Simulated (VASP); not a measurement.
# Ti3Cd (Pm-3m) in VASP: notebook

Ti3Cd is run at these levels: r2SCAN; tasks: single point.

Program: VASP 6.6.1. These are calculated values, not measurements. Logs are shortened: lines on timing, memory, paths and dates and some standing lists are left out, and cuts for length are marked.

## (1) The cell of the first run

Symmetry: Pm-3m, No. 221, cubic system. Conventional cell: a = 4.151 Å, b = 4.151 Å, c = 4.151 Å, α = 90.00°, β = 90.00°, γ = 90.00°. Within 3.9 Å of Ti (site symmetry 4/mmm) lie 8 Ti at 2.94 Å and 4 Cd at 2.94 Å. Within 3.9 Å of Cd (site symmetry m-3m) lie 12 Ti at 2.94 Å.

## (2) Single point, r2SCAN

Contents of POSCAR:

```
Ti3Cd
1.0
    4.1510090000      0.0000000000      0.0000000000
    0.0000000000      4.1510090000      0.0000000000
    0.0000000000      0.0000000000      4.1510090000
Ti Cd
3 1
Direct
    0.0000000000      0.5000000000      0.5000000000
    0.5000000000      0.0000000000      0.5000000000
    0.5000000000      0.5000000000      0.0000000000
    0.0000000000      0.0000000000      0.0000000000
```

Contents of INCAR.step1:

```
SYSTEM = Ti3Cd
PREC = Accurate
ENCUT = 520
ISMEAR = 1
SIGMA = 0.05
LREAL = .False.
LASPH = .True.
NELM = 60
NBANDS = 32
GGA = PE
ALGO = Normal
EDIFF = 1E-4
LWAVE = .True.
LCHARG = .False.
```

Contents of INCAR.step2:

```
SYSTEM = Ti3Cd
PREC = Accurate
ENCUT = 520
EDIFF = 1E-6
ISMEAR = 1
SIGMA = 0.05
LREAL = .False.
LASPH = .True.
NELM = 60
ALGO = Normal
ISIF = 2
LWAVE = .False.
LCHARG = .False.
METAGGA = R2SCAN
LMIXTAU = .True.
NBANDS = 32
ISTART = 1
```

Contents of KPOINTS:

```
Automatic mesh
0
Gamma
  7 7 7
  0 0 0
```

Potentials or basis: VASP PAW PBE potentials, release 64 (Ti_sv, Cd).

The run is started by

```console
$ cat potpaw_PBE.64/Ti_sv/POTCAR potpaw_PBE.64/Cd/POTCAR > POTCAR
$ cp INCAR.step1 INCAR
$ mpirun -np 1 vasp_std > vasp.out
$ cp INCAR.step2 INCAR
$ mpirun -np 1 vasp_std > vasp.out
```

OUTCAR:

```text
SYSTEM = Ti3Cd
   PREC = Accurate
   ENCUT = 520
   EDIFF = 1E-6
   ISMEAR = 1
   LREAL = .False.
   LASPH = .True.
   NELM = 60
   ISIF = 2
   METAGGA = R2SCAN
   ISTART = 1

 ion  position               nearest neighbor table
   1  0.000  0.500  0.500-   4 2.94   4 2.94   4 2.94   4 2.94
   2  0.500  0.000  0.500-   4 2.94   4 2.94   4 2.94   4 2.94
   3  0.500  0.500  0.000-   4 2.94   4 2.94   4 2.94   4 2.94
   4  0.000  0.000  0.000-   1 2.94   2 2.94   3 2.94   1 2.94   2 2.94   1 2.94   3 2.94   1 2.94
                             2 2.94   3 2.94   2 2.94   3 2.94

  LATTYP: Found a simple cubic cell.
 ALAT       =     4.1510090000

  Lattice vectors:

 A1 = (   4.1510090000,   0.0000000000,   0.0000000000)
 A2 = (   0.0000000000,   4.1510090000,   0.0000000000)
 A3 = (   0.0000000000,   0.0000000000,   4.1510090000)

Analysis of symmetry for initial positions (statically):
=====================================================================
 Subroutine PRICEL returns:
 Original cell was already a primitive cell.

 Routine SETGRP: Setting up the symmetry group for a
 simple cubic supercell.

 Subroutine GETGRP returns: Found 48 space group operations
 (whereof 48 operations were pure point group operations)
 out of a pool of 48 trial point group operations.

The static configuration has the point symmetry O_h .

Analysis of symmetry for dynamics (positions and initial velocities):
=====================================================================
 Subroutine PRICEL returns:
 Original cell was already a primitive cell.

 Routine SETGRP: Setting up the symmetry group for a
 simple cubic supercell.

 Subroutine GETGRP returns: Found 48 space group operations
 (whereof 48 operations were pure point group operations)
 out of a pool of 48 trial point group operations.

The dynamic configuration has the point symmetry O_h .

 Subroutine INISYM returns: Found 48 space group operations
 (whereof 48 operations are pure point group operations),
 and found     1 'primitive' translations

----------------------------------------------------------------------------------------

                                     Primitive cell

  volume of cell :      71.5255

  direct lattice vectors                    reciprocal lattice vectors
     4.151009000  0.000000000  0.000000000     0.240905284  0.000000000  0.000000000
     0.000000000  4.151009000  0.000000000     0.000000000  0.240905284  0.000000000
     0.000000000  0.000000000  4.151009000     0.000000000  0.000000000  0.240905284

  length of vectors
     4.151009000  4.151009000  4.151009000     0.240905284  0.240905284  0.240905284

  position of ions in fractional coordinates (direct lattice)
     0.000000000  0.500000000  0.500000000
     0.500000000  0.000000000  0.500000000
     0.500000000  0.500000000  0.000000000
     0.000000000  0.000000000  0.000000000

  ion indices of the primitive-cell ions
   primitive index   ion index
                 1           1
                 2           2
                 3           3
                 4           4

----------------------------------------------------------------------------------------

 KPOINTS: Automatic mesh

Automatic generation of k-mesh.
 Grid dimensions read from file:
 generate k-points for:    7    7    7

 Generating k-lattice:

  Cartesian coordinates                     Fractional coordinates (reciprocal lattice)
     0.034415041  0.000000000  0.000000000     0.142857143  0.000000000  0.000000000
     0.000000000  0.034415041  0.000000000     0.000000000  0.142857143  0.000000000
     0.000000000  0.000000000  0.034415041     0.000000000  0.000000000  0.142857143

  Length of vectors
     0.034415041  0.034415041  0.034415041

  Shift w.r.t. Gamma in fractional coordinates (k-lattice)
     0.000000000  0.000000000  0.000000000

 Subroutine IBZKPT returns following result:
 ===========================================

 Found     20 irreducible k-points:

 Following reciprocal coordinates:
            Coordinates               Weight
  0.000000  0.000000  0.000000      1.000000
  0.142857  0.000000  0.000000      6.000000
  0.285714  0.000000  0.000000      6.000000
  0.428571  0.000000  0.000000      6.000000
  0.142857  0.142857  0.000000     12.000000
  0.285714  0.142857  0.000000     24.000000
[... 12 lines left out ...]
  0.428571  0.428571  0.285714     24.000000
  0.428571  0.428571  0.428571      8.000000
   k-points           NKPTS =     20   k-points in BZ     NKDIM =     20   number of bands    NBANDS=     32
   number of dos      NEDOS =    301   number of ions     NIONS =      4
   total plane-waves  NPLWV =  32768
   dimension x,y,z NGX =    32 NGY =   32 NGZ =   32
   dimension x,y,z NGXF=    64 NGYF=   64 NGZF=   64
   ions per type =               3   1
   NGX,Y,Z   is equivalent  to a cutoff of  12.82, 12.82, 12.82 a.u.
   NGXF,Y,Z  is equivalent  to a cutoff of  25.63, 25.63, 25.63 a.u.
 SYSTEM =  Ti3Cd
   PREC   = accura    normal or accurate (medium, high low for compatibility)
   ISTART =      1    job   : 0-new  1-cont  2-samecut
   ICHARG =      0    charge: 1-file 2-atom 10-const
   ISPIN  =      1    spin polarized calculation?
   LNONCOLLINEAR =      F non collinear calculations
   LSORBIT =      F    spin-orbit coupling
   LASPH  =      T    aspherical Exc in radial PAW
   ENCUT  =  520.0 eV  38.22 Ry    6.18 a.u.   7.72  7.72  7.72*2*pi/ulx,y,z
   NELM   =     60;   NELMIN=  2; NELMDL=  0     # of ELM steps
   EDIFF  = 0.1E-05   stopping-criterion for ELM
   LREAL  =      F    real-space projection
   EDIFFG = 0.1E-04   stopping-criterion for IOM
   NSW    =      0    number of steps for IOM
   IBRION =     -1    ionic relax: 0-MD 1-quasi-New 2-CG
   NFREE  =      0    steps in history (QN), initial steepest desc. (CG)
   ISIF   =      2    stress and relaxation
   ISYM   =      2    0-nonsym 1-usesym 2-fastsym
   POTIM  = 0.5000    time-step for ionic-motion
   TEBEG  =    0.0;   TEEND  =   0.0 temperature during run
   PSTRESS=    0.0 pullay stress
   NELECT =      48.0000    total number of electrons
   NUPDOWN=      -1.0000    fix difference up-down
   EMIN   =  10.00;   EMAX   =-10.00  energy-range for DOS
   EFERMI =   0.00;   METHOD = LEGACY
   ISMEAR =     1;   SIGMA  =   0.05  broadening in eV -4-tet -1-fermi 0-gaus
   EFERMI_NEDOS =   21; number of points for ismear=-14 and -15
   IALGO  =     38    algorithm
   IMIX   =      4    mixing-type and parameters
     AMIX     =   0.40;   BMIX     =  1.00
     AMIX_MAG =   1.60;   BMIX_MAG =  1.00
  volume/ion in A,a.u.               =      17.88       120.67
  Fermi-wavevector in a.u.,A,eV,Ry     =   1.433293  2.708531 27.950830  2.054328
  Thomas-Fermi vector in A             =   2.552827
   LORBIT       =      0    0 simple, 1 ext, 2 COOP (PROOUT), +10 PAW based schemes
   METAGGA = R2SCAN    functional components
   LHFCALC =     F    Hartree Fock is set to
   AEXX    =    0.0000 exact exchange contribution
   IVDW    =     0    specifies the selected vdW correction
   LEPSILON=     F    determine dielectric tensor
   LRPA    =     F    only Hartree local field effects (RPA)
 non-spin polarized calculation
 Methfessel and Paxton  Order N= 1 SIGMA  =   0.05
  energy-cutoff  :      520.00
  volume of cell :       71.53
 maximum number of plane-waves:      1945
 NGX is ok and might be reduce to    32
   NGX = 15   NGY = 15   NGZ = 15

 number of electron      47.9999998 magnetization

 Free energy of the ion-electron system (eV)
  ---------------------------------------------------
  ext. energy  EPLUGINS =         0.00000000
  ---------------------------------------------------
  free energy    TOTEN  =       -58.80411550 eV

  energy without entropy =      -58.80421681  energy(sigma->0) =      -58.80414927

 E-fermi :   6.8059     XC(G=0): -12.4828

 val. band max:        6.7958359028   @ k =   0.2857   0.2857   0.1429
 cond. band min:       6.8193520848   @ k =   0.2857   0.2857   0.1429
 fundamental gap:      0.0235161820
 Fermi energy:         6.8059483184

 k-point     1 :       0.0000    0.0000    0.0000
  band No.  band energies     occupation
      1     -52.3125      2.00000
      2     -52.1991      2.00000
      3     -52.1991      2.00000
      4     -27.6749      2.00000
      5     -27.6749      2.00000
      6     -27.6749      2.00000
[... 24 lines left out ...]
     31       9.9951      0.00000
     32       9.9951      0.00000

 k-point     2 :       0.1429    0.0000    0.0000
  band No.  band energies     occupation
      1     -52.3074      2.00000
      2     -52.2041      2.00000
      3     -52.1991      2.00000
      4     -27.6634      2.00000
      5     -27.6634      2.00000
      6     -27.6589      2.00000
[... 24 lines left out ...]
     31       9.8186      0.00000
     32       9.9812      0.00000

 k-point     3 :       0.2857    0.0000    0.0000
  band No.  band energies     occupation
      1     -52.2940      2.00000
      2     -52.2174      2.00000
      3     -52.1989      2.00000
      4     -27.6331      2.00000
      5     -27.6331      2.00000
      6     -27.6158      2.00000
[... 24 lines left out ...]
     31       9.3151      0.00000
     32       9.6965      0.00000

 k-point     4 :       0.4286    0.0000    0.0000
  band No.  band energies     occupation
      1     -52.2779      2.00000
      2     -52.2334      2.00000
      3     -52.1988      2.00000
      4     -27.6004      2.00000
      5     -27.6004      2.00000
      6     -27.5673      2.00000
[... 514 lines left out ...]
     31       9.2271      0.00000
     32       9.3645      0.00000

 k-point    19 :       0.4286    0.4286    0.2857
  band No.  band energies     occupation
      1     -52.2446      2.00000
      2     -52.2343      2.00000
      3     -52.2296      2.00000
      4     -27.6932      2.00000
      5     -27.6737      2.00000
      6     -27.6530      2.00000
[... 24 lines left out ...]
     31       9.2876      0.00000
     32       9.3420      0.00000

 k-point    20 :       0.4286    0.4286    0.4286
  band No.  band energies     occupation
      1     -52.2398      2.00000
      2     -52.2342      2.00000
      3     -52.2342      2.00000
      4     -27.7056      2.00000
      5     -27.6878      2.00000
      6     -27.6878      2.00000
[... 24 lines left out ...]
     31       9.2540      0.00000
     32       9.3140      0.00000

------------------------ aborting loop because EDIFF is reached ----------------------------------------

  FORCE on cell =-STRESS in cart. coord.  units (eV):
  Direction    XX          YY          ZZ          XY          YZ          ZX
  --------------------------------------------------------------------------------------
  -------------------------------------------------------------------------------------
  Total       -0.3165232     -0.3165232     -0.3165232     -0.0000000     -0.0000000     -0.0000000
  in kB       -7.0901451     -7.0901451     -7.0901451     -0.0000000     -0.0000000     -0.0000000
  external PRESSURE =      -7.0901451 kB  Pullay stress =       0.0000000 kB

 VOLUME and BASIS-vectors are now :
 -----------------------------------------------------------------------------
  energy-cutoff  :      520.00
  volume of cell :       71.53
      direct lattice vectors                 reciprocal lattice vectors
     4.151009000  0.000000000  0.000000000     0.240905284  0.000000000  0.000000000
     0.000000000  4.151009000  0.000000000     0.000000000  0.240905284  0.000000000
     0.000000000  0.000000000  4.151009000     0.000000000  0.000000000  0.240905284

 POSITION                                       TOTAL-FORCE (eV/Angst)
 -----------------------------------------------------------------------------------
      0.00000      2.07550      2.07550         0.000000      0.000000      0.000000
      2.07550      0.00000      2.07550         0.000000      0.000000      0.000000
      2.07550      2.07550      0.00000         0.000000      0.000000      0.000000
      0.00000      0.00000      0.00000         0.000000      0.000000      0.000000
 -----------------------------------------------------------------------------------
    total drift:                                0.000000     -0.000000     -0.000000

  FREE ENERGIE OF THE ION-ELECTRON SYSTEM (eV)
  ---------------------------------------------------
  free  energy   TOTEN  =       -58.8041155007 eV

  energy  without entropy=      -58.8042168146  energy(sigma->0) =      -58.80414927
```

It took 4.3 min on 1 thread of AMD EPYC 7R43 (Zen 3), shared host; peak memory 0.16 GiB.

What came out:

| Item | Value |
| --- | --- |
| Free energy | -58.8041 eV |
| Pressure | -0.7 GPa |
| Band gap on the k mesh | zero (bands 24 and 25 overlap by 0.38 eV) |

Levels at points of the mesh, in eV from the Fermi level:
```tsv
k point	band 20	band 21	band 22	band 23	band 24	band 25	band 26	band 27	band 28	band 29
(0.00, 0.00, 0.00)	-0.73	-0.73	-0.73	-0.72	-0.72	1.70	1.70	1.70	2.10	2.10
```

Caveat: the PAW data sets were made with another functional, which shifts forces and pressure a little.

## (3) Single point, r2SCAN

POSCAR is that of step 2.

Contents of INCAR.step1:

```
PREC = Accurate ; ENCUT = 520
ISMEAR = 1 ; SIGMA = 0.05
LREAL = False ; LASPH = True
NELM = 60 ; NBANDS = 32
GGA = PE ; ALGO = Normal
EDIFF = 1E-4 ; LWAVE = True
LCHARG = False
```

Contents of INCAR.step2:

```
PREC = Accurate ; ENCUT = 520
EDIFF = 1E-6 ; ISMEAR = 1
SIGMA = 0.05 ; LREAL = False
LASPH = True ; NELM = 60
ALGO = Normal ; ISIF = 2
LWAVE = False ; LCHARG = True
METAGGA = R2SCAN ; LMIXTAU = True
LELF = True ; LVHAR = True
NBANDS = 32 ; ISTART = 1
```

Contents of KPOINTS:

```
regular mesh
0
Gamma
  7 7 7
```

Potentials or basis: VASP PAW PBE potentials, release 64 (Ti_sv, Cd).

The run is started by

```console
$ cat potpaw_PBE.64/Ti_sv/POTCAR potpaw_PBE.64/Cd/POTCAR > POTCAR
$ cp INCAR.step1 INCAR
$ mpirun -np 1 vasp_std > vasp.out
$ cp INCAR.step2 INCAR
$ mpirun -np 1 vasp_std > vasp.out
```

Wall time 4.4 min (1 thread of AMD EPYC 7R43 (Zen 3), shared host); peak memory 0.17 GiB.

Results (log left out):

```yaml
Free_energy: -58.8041 eV
Pressure: -0.7 GPa
Band_gap_on_the_k_mesh: zero (bands 24 and 25 overlap by 0.38 eV)
```

Levels at points of the mesh, in eV from the Fermi level:
```tsv
k point	band 22	band 23	band 24	band 25	band 26	band 27
(0.00, 0.00, 0.00)	-0.73	-0.72	-0.72	1.70	1.70	1.70
```

Caveat: the PAW data sets were made with another functional, which shifts forces and pressure a little.

The gap in the log of VASP goes by the Fermi energy; the results here count the filled bands.